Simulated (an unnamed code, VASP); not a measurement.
# Cross-check of Ca8C15 (V_C2) between VASP and the unnamed code

Wanted: the spread between two codes on one cell, functional and k mesh. The cell is taken from a series of runs on this material, whose earlier steps may have relaxed, scaled, displaced or heated it; both programs get it as it stands.

Main program and level: unnamed code; plane waves, with VASP 6.6.1 beside it; PBE0.

In doubt: the hybrid run may have settled on a false gap or state, so the values of those runs are not to be relied on; a hybrid run on one k-point, which bears on gaps, levels and energies.

## 1. Set-up

The cell holds 23 atoms: 8 Ca and 15 C. Cell: a = 8.260 Å, b = 8.591 Å, c = 8.017 Å, α = 59.5°, β = 90.7°, γ = 56.8°. It derives from CaC2 (CaC2 (C2/m)). Nearest the centre at fractional (0.757, 0.677, 0.243): C11 at 1.26 Å, Ca7 at 2.62 Å, Ca3 at 2.67 Å, Ca5 at 2.68 Å, Ca8 at 2.69 Å, C12 at 3.36 Å, C9 at 3.37 Å, C16 at 3.38 Å.

Coordinates:

```xyz
23
Lattice="-2.1349 3.7777 7.0281 4.9359 0.0000 7.0312 7.0708 3.7777 0.0031" Properties=species:S:1:pos:R:3 pbc="T T T"
Ca    0.5045    1.9584    5.2519
Ca    4.0990    3.7821    5.2556
Ca    1.9592    3.7849   12.3059
Ca    5.4352    5.6187   12.2905
Ca    4.3673    1.9616    1.6883
Ca    7.9449    3.7713    1.7053
Ca    5.7232    3.7697    8.8061
Ca    9.2954    5.5835    8.7177
C     2.9083    1.8545    3.9381
C     6.4726    3.7929    3.9374
C     4.2499    3.8012   11.0456
C     7.8414    5.7165   10.9724
C     2.0450    1.8558    3.0279
C     5.5835    3.7732    3.0479
C     6.9799    5.6800   10.0610
C     4.4560    1.8915    7.4710
C     7.9789    3.7706    7.5066
C     1.0382    3.7729    7.5152
C     4.4642    5.6543    7.4655
C     5.3615    1.9654    6.6015
C     8.9283    3.7874    6.6792
C     1.9263    3.7844    6.6288
C     5.3638    5.6056    6.5883
```

## 2. The unnamed code: single point, PBE0

The unnamed code runs on its default PAW (the set named soft_2) files.

With cell and atoms fixed, the geometry can't cause a difference; cores, projectors, grids and the points listed under the comparison can.

input.yaml reads:

```yaml
crystal:
  checkpoint: "../q0.relax_smeared.run"
  host: checkpoint
basis:
  ecutwfc: 420
  xc_grid: 2
hamiltonian:
  xc: pbe0
kpoints:
  mp_grid: { grid: [1, 1, 1] }
scf:
  occupations: { method: fermi_dirac, width: 0.01 }
  max_iter: 80
output:
  forces: true
  charged_corrections:
    epsilon: [[4.32, 0.0, -0.05], [0.0, 3.7, 0.0], [-0.05, 0.0, 4.23]]
    static_epsilon: [[8.89, 0.0, 0.78], [0.0, 9.15, 0.0], [0.78, 0.0, 9.66]]
    defect_position: [0.757435, 0.677181, 0.242565]
  eigenvalues: true
  eigenstates: { localisation: true }
  populations: true
checkpoint:
  read: "../q0.relax_smeared.run"
  write: "../q0.hyb.run"
  compress: false
  write_wavefunctions: false
  write_every: 100000
```

Command:

```
dft run input.yaml --threads 4 --pin off --max-ram 9420MiB --backend cpu --events-out ev --progress --plain --runs-dir out
```

Numbers of over 12 decimals in the logs are rounded to 6 here.

The log of the run:

```text
Warning: checkpoint.read: hamiltonian.xc differs: saved pbesol, current pbe0; the SCF iterates under this deck's functional from the saved state
crystal.checkpoint: the structure is that of <dir>, a `relax` run, at its step 7: its result, under pbesol at a charge of 0 e; 23 atoms read, 0 with a starting moment; this deck's functional is pbe0; crystal.structure_sha256 for this input is
Engine: dft, aarch64-unknown-linux-gnu
Pseudopotentials: kind: paw
Pseudopotential: Ca, paw, valence charge 10, recommended cutoff 420 eV (normal), Ca.paw
Pseudopotential: C, paw, valence charge 4, recommended cutoff 420 eV (normal), C.paw
Functional definition: PBE0
  parameter a = 0.25
  parameter kappa = 0.804
  parameter beta = 0.066725
  exchange = (1 - a)*pbe_x(kappa = kappa, mu = beta*pi^2/3) + a*exact_x
  correlation = pbe_c(beta = beta)
Crystal: 23 atoms, lattice volume = 375.507 Å³
Basis set: ecut = 420 eV, 7349 PW (Γ), exchange–correlation on 120×120×108 points (8 copies of the dense FFT grid, shifted against one another)
Bands: 93, of which v1, the nominal top of the filled ones, is band 70 counted from 1 (69 counted from 0)
Symmetry: 1 space group operations
Space group: P1 (ITA 1), of the structure as read, at distance tolerance 7.2e-5 Å
k-points: 1
Non-local potential: Ca, projectors of the file, l = 0: 3, l = 1: 2, l = 2: 2
Non-local potential: C, projectors of the file, l = 0: 2, l = 1: 2, l = 2: 1
PAW form: soft (Blöchl's): semilocal exchange-correlation on the pseudo side does not see the compensation charge
PAW frozen core: Ca, regenerated for the run's functional, and the local potential with it (the file was generated under x = pbe(κ = 0.804, μ = 0.219515), c = pbe(β = 0.066725))
PAW frozen core: C, regenerated for the run's functional, and the local potential with it (the file was generated under x = pbe(κ = 0.804, μ = 0.219515), c = pbe(β = 0.066725))
PAW one-centre angular grid: Ca, 110 points (default); XC on 64 Gauss nodes
PAW one-centre angular grid: C, 110 points (default); XC on 64 Gauss nodes
Initial density: read from a saved state, or passed on in memory by an earlier SCF of this step, an earlier step, the calling program or the single point that the run made first
Initial wavefunctions: pseudopotential atomic-orbital guess
Functional: x = pbe(κ = 0.804, μ = 0.219515), c = pbe(β = 0.066725), warm-up for x = 0.75 pbe(κ = 0.804, μ = 0.219515) + 0.25 exact, c = pbe(β = 0.066725)
iter 1 solved again at ethr=2.88e-4 eV; its pass at ethr=1.00e-1 eV (dr2=4.04e-1 eV) is discarded
SCF iter   1: F=—  HF=-18293.673017 eV  |F-HF|=—  |Δ(HF+E_count)|=         —  Δρ=8.32e-3  dr2=2.63e-1  ethr=2.88e-4  ⟨swp⟩=16.0  Hψ=843  notcnv=0  reapply=1
preconditioner: auto → none  [insulator: Δε(μ)=0.040 eV  Ē_g=14.789 eV  σ=0.010 eV  W_gap=0.76  n_scr=72 (ndim 8)  ℏωp=21.3 eV  f_vac=0.001  D(μ)=47.25/eV (n_scr^D=686)]
SCF iter   2: F=—  HF=-18293.671240 eV  |F-HF|=—  |Δ(HF+E_count)|=   1.78e-3  Δρ=2.99e-2  dr2=2.18e0  ethr=1.88e-4  ⟨swp⟩=7.0  Hψ=264  notcnv=0  recentre
SCF iter   3: F=—  HF=-18293.641352 eV  |F-HF|=—  |Δ(HF+E_count)|=   2.99e-2  Δρ=9.40e-3  dr2=2.34e-1  ethr=1.88e-4  ⟨swp⟩=5.0  Hψ=199  notcnv=0
SCF iter   4: F=—  HF=-18293.621009 eV  |F-HF|=—  |Δ(HF+E_count)|=   2.03e-2  Δρ=6.02e-3  dr2=9.60e-2  ethr=1.67e-4  ⟨swp⟩=2.0  Hψ=186  notcnv=0
SCF iter   5: F=—  HF=-18293.612980 eV  |F-HF|=—  |Δ(HF+E_count)|=   8.03e-3  Δρ=3.67e-3  dr2=3.26e-2  ethr=6.86e-5  ⟨swp⟩=5.0  Hψ=193  notcnv=0
SCF iter   6: F=—  HF=-18293.612578 eV  |F-HF|=—  |Δ(HF+E_count)|=   4.02e-4  Δρ=2.79e-3  dr2=1.88e-2  ethr=2.33e-5  ⟨swp⟩=6.0  Hψ=197  notcnv=0  defer=2
SCF iter   7: F=—  HF=-18293.613094 eV  |F-HF|=—  |Δ(HF+E_count)|=   5.17e-4  Δρ=4.19e-3  dr2=4.26e-2  ethr=1.35e-5  ⟨swp⟩=6.0  Hψ=194  notcnv=0  defer=1  recentre
SCF iter   8: F=—  HF=-18293.612478 eV  |F-HF|=—  |Δ(HF+E_count)|=   6.16e-4  Δρ=2.72e-3  dr2=1.78e-2  ethr=1.35e-5  ⟨swp⟩=2.0  Hψ=185  notcnv=0
SCF iter   9: F=—  HF=-18293.612083 eV  |F-HF|=—  |Δ(HF+E_count)|=   3.95e-4  Δρ=8.91e-4  dr2=1.88e-3  ethr=1.27e-5  ⟨swp⟩=2.0  Hψ=181  notcnv=0
[...]
SCF 3 stopped early in 5 iterations: F = -18302.891196 eV  dr2 = 3.04e-4
  Residual-converged pass: ⟨swp⟩=4.0  Hψ=274  notcnv=0  max |occ|·‖R‖ = 6.4e-6 eV (tolerance 6.7e-6 eV)  dr2=3.07e-4  dr2_onsite=9.58e-7  max |Δocc| = 0.0e0
hybrid outer 2: dexx = +1.137e-2 eV, tail = 1.47e-3 eV, Δε = 3.93e-1 eV (about 4.26e-2 eV left of the loop's levels), ΔF = 1.35e-1 eV/Å (tail 1.20e-1)
Exchange kernel: α = 0.2500, full range, Wigner–Seitz truncation, v(0) = 1802.7344 eV·Å³, q-mesh 1×1×1, nearest image of the exchange supercell L = 7.56 Å, pair-density grid 30×36×30, without the augmentation charges, whose exchange is taken in its separable form (sized by the pseudopotential files, 45×48×45 at the most)
Frozen-core exchange: fock
[...]
preconditioner: auto → none  [insulator: Δε(μ)=2.028 eV  Ē_g=11.276 eV  σ=0.010 eV  W_gap=1.00  n_scr=72 (ndim 8)  ℏωp=16.7 eV  f_vac=0.002  D(μ)=0.00/eV (n_scr^D=0)]
[...]
SCF iter  11: F=—  HF=-18302.892161 eV  |F-HF|=—  |Δ(HF+E_count)|=   1.87e-7  Δρ=6.74e-6  dr2=3.89e-7  ethr=9.95e-11  ⟨swp⟩=6.0  Hψ=233  notcnv=0
SCF iter  12: F=—  HF=-18302.892161 eV  |F-HF|=—  |Δ(HF+E_count)|=   5.43e-8  Δρ=2.97e-6  dr2=5.13e-8  ethr=9.95e-11  ⟨swp⟩=6.0  Hψ=229  notcnv=0
SCF iter  13: F=—  HF=-18302.892161 eV  |F-HF|=—  |Δ(HF+E_count)|=   3.32e-8  Δρ=1.78e-6  dr2=2.18e-8  ethr=2.28e-11  ⟨swp⟩=7.0  Hψ=245  notcnv=0
SCF iter  14: F=—  HF=-18302.892161 eV  |F-HF|=—  |Δ(HF+E_count)|=   7.31e-9  Δρ=1.07e-6  dr2=9.07e-9  ethr=1.17e-11  ⟨swp⟩=7.0  Hψ=222  notcnv=0
SCF iter  15: F=—  HF=-18302.892161 eV  |F-HF|=—  |Δ(HF+E_count)|=  2.55e-11  Δρ=4.47e-7  dr2=1.20e-9  ethr=5.43e-12  ⟨swp⟩=6.0  Hψ=208  notcnv=0
SCF iter  16: F=—  HF=-18302.892161 eV  |F-HF|=—  |Δ(HF+E_count)|=  3.97e-10  Δρ=2.85e-7  dr2=4.13e-10  ethr=1.59e-12 (applied; sched 1.00e-12)  ⟨swp⟩=4.0  Hψ=187  notcnv=0
SCF iter  17: F=-18302.892161 eV  HF=-18302.892161 eV  |F-HF|=1.82e-10  |Δ(HF+E_count)|=  9.82e-11  Δρ=2.04e-7  dr2=2.76e-10  ethr=1.39e-12 (applied; sched 1.00e-12)  ⟨swp⟩=3.0  Hψ=164  notcnv=0
SCF 4 converged in 17 iterations: F = -18302.892161 eV  dr2 = 2.76e-10
  Residual-converged pass: ⟨swp⟩=3.0  Hψ=216  notcnv=0  max |occ|·‖R‖ = 1.7e-7 eV (tolerance 2.7e-7 eV)  dr2=3.13e-10  dr2_onsite=2.73e-12  max |Δocc| = 0.0e0
hybrid outer 3: dexx = +2.220e-4 eV, tail = 1.55e-5 eV, Δε = 1.61e-2 eV (about 1.76e-4 eV left of the loop's levels), ΔF = 1.76e-2 eV/Å (tail 4.03e-3)
Exchange kernel: α = 0.2500, full range, Wigner–Seitz truncation, v(0) = 1802.7344 eV·Å³, q-mesh 1×1×1, nearest image of the exchange supercell L = 7.56 Å, pair-density grid 30×36×30, without the augmentation charges, whose exchange is taken in its separable form (sized by the pseudopotential files, 45×48×45 at the most)
Frozen-core exchange: fock
SCF iter   1: F=—  HF=-18302.892161 eV  |F-HF|=—  |Δ(HF+E_count)|=         —  Δρ=5.10e-7  dr2=8.44e-10  ethr=3.84e-11  ⟨swp⟩=12.0  Hψ=290  notcnv=0
preconditioner: auto → none  [insulator: Δε(μ)=2.031 eV  Ē_g=11.276 eV  σ=0.010 eV  W_gap=1.00  n_scr=72 (ndim 8)  ℏωp=16.7 eV  f_vac=0.002  D(μ)=0.00/eV (n_scr^D=0)]
SCF iter   2: F=—  HF=-18302.892161 eV  |F-HF|=—  |Δ(HF+E_count)|=  1.24e-10  Δρ=3.45e-7  dr2=4.21e-10  ethr=1.50e-12 (applied; sched 1.00e-12)  ⟨swp⟩=3.0  Hψ=177  notcnv=0
SCF iter   3: F=-18302.892161 eV  HF=-18302.892161 eV  |F-HF|=4.00e-11  |Δ(HF+E_count)|=  3.64e-12  Δρ=2.15e-7  dr2=1.18e-10  ethr=1.38e-12 (applied; sched 1.00e-12)  ⟨swp⟩=2.0  Hψ=163  notcnv=0
SCF 5 converged in 3 iterations: F = -18302.892161 eV  dr2 = 1.18e-10
  Residual-converged pass: ⟨swp⟩=3.0  Hψ=199  notcnv=0  max |occ|·‖R‖ = 2.4e-7 eV (tolerance 2.7e-7 eV)  dr2=1.22e-10  dr2_onsite=2.37e-12  max |Δocc| = 0.0e0
hybrid outer 4: dexx = +5.757e-10 eV, tail = 4.35e-10 eV, Δε = 1.56e-5 eV (about 8.00e-6 eV left of the loop's levels), ΔF = 7.48e-5 eV/Å (tail 7.52e-5)
hybrid SCF converged: 4 outer / 33 inner (+19 warm-up), last move |dexx| = 5.76e-10 eV, tail = 4.35e-10 eV
Stability not checked: this state was not tested for a lower state beside it, because the functional holds exact exchange (a hybrid, or Hartree-Fock), whose exchange loop this test does not read (fock_operator; see scf.lower_state_search)
Free energy (F): -18302.892161 eV
Frozen-core exchange: fock
Harris-Foulkes:  -18302.892161 eV  (|F-HF|=4.00e-11)
Internal energy: -18302.892161 eV  (E = F + TS)
E sigma→0 (E₀):  -18302.892161 eV
Fermi energy:    5.979978 eV
--- Per-component energies (eV) ---
  E_band       = -1503.084522
  E_kinetic    = 3521.035538
  E_local      = -7662.942550  (includes V_loc(G=0)·N_el)
  E_nonlocal   = 920.626466
  E_hartree    = 2435.315810
  E_xc         = -1396.997104
  E_vxc        = -1735.560833  (∫ρ·V_xc dr)
  E_exx        = -416.098113  (= α·E_x^exact, valence–valence)
  E_paw        = -8355.521280  (= ΣΔE_a)
  E_vpaw       = -584.678614  (= ΣTr[D̂ρ^β])
  E_aug_tail   = 0.000043  (compensation charges beyond the density's cutoff)
  E_ewald      = -7346.890627
  E_core_change = -1.420343  (= ΣΔE_core)
  E_smearing   = -0.000000  (= −TS)
  E_closure    = 0.000000  (closes the sum)
  Σ components = -18302.892161   (vs F -18302.892161, Δ=-3.64e-12)
--- Forces (eV/Å), atoms counted from 1 ---
  atom   1  Ca     0.11492772     0.17292539     0.08198334
  atom   2  Ca    -0.15662590    -0.00248582     0.01294187
  atom   3  Ca     0.01426726     0.01272061    -0.07847476
  atom   4  Ca     0.09934242    -0.17190653     0.09066674
  atom   5  Ca     0.03008366    -0.15248668     0.07127335
  atom   6  Ca     0.12508541     0.00289447    -0.04064914
  atom   7  Ca     0.05477443     0.00432063     0.19101882
  atom   8  Ca     0.02881838     0.14638757     0.06626441
  atom   9  C     -0.72291986     0.03050990    -0.81939507
  atom  10  C     -0.78822616    -0.01852109    -0.77177028
  atom  11  C     -0.30992536    -0.03422572    -0.39883806
  atom  12  C     -0.71315249    -0.05708087    -0.82529528
  atom  13  C      0.73886697    -0.04468091     0.82207673
  atom  14  C      0.78537188     0.01357859     0.81634991
  atom  15  C      0.73372250     0.08110116     0.82490811
  atom  16  C      0.76371970     0.03999785    -0.79748326
  atom  17  C      0.81736117     0.01851479    -0.85853956
  atom  18  C      0.67877180     0.00979136    -0.80415283
  atom  19  C      0.75934898    -0.01517855    -0.80411988
  atom  20  C     -0.75245537    -0.02293443     0.84646426
  atom  21  C     -0.85183773    -0.01820728     0.70679173
  atom  22  C     -0.70310157    -0.01093527     0.82185041
  atom  23  C     -0.74622474     0.01590509     0.84612818
  max |Σ_I F_I| component: 6.91e-6 eV/Å
--- Band table (eV) ---
  k-point 0: bands = [... 66 lower, 2.8893, 2.9234, 4.8665, 4.9643, 6.9957, 7.4580, 7.6793, 8.6952, ... 19 higher]
--- Löwdin populations: 23 sites ---
  site symbol       q [e]
     0     Ca      8.3122
     1     Ca      8.3121
     2     Ca      8.3293
     3     Ca      8.3116
     4     Ca      8.3159
     5     Ca      8.3100
     6     Ca      8.3318
     7     Ca      8.3156
     8      C      4.7407
     9      C      4.7173
    10      C      5.2817
    11      C      4.7410
    12      C      4.7272
    13      C      4.7477
    14      C      4.7263
    15      C      4.7655
    16      C      4.7437
    17      C      4.7613
    18      C      4.7631
    19      C      4.7270
    20      C      4.7214
    21      C      4.7076
    22      C      4.7278
  spilling = 0.013301 (of n_electrons = 140.000000)
```

Run time: 17 s. Hardware: 4 threads of Arm Neoverse V1, shared host; peak memory 0.65 GiB.

(Continued in part 2 of 2.)

[Lines on the potential files, build, host, timing and source positions are cut from VASP's logs without a mark.]

[Logs are printed without paths, hosts, clocks, repeated set-up lines and the standing remarks that a program may print on its own settings, such as how far it seeks lower states.]

[Hosts, paths, dates, database ids (printed as entryN), source tags and the programs' standing remarks are cut or masked in the printed files.]

[VASP runs that did not converge can be left out without a line of their own.]
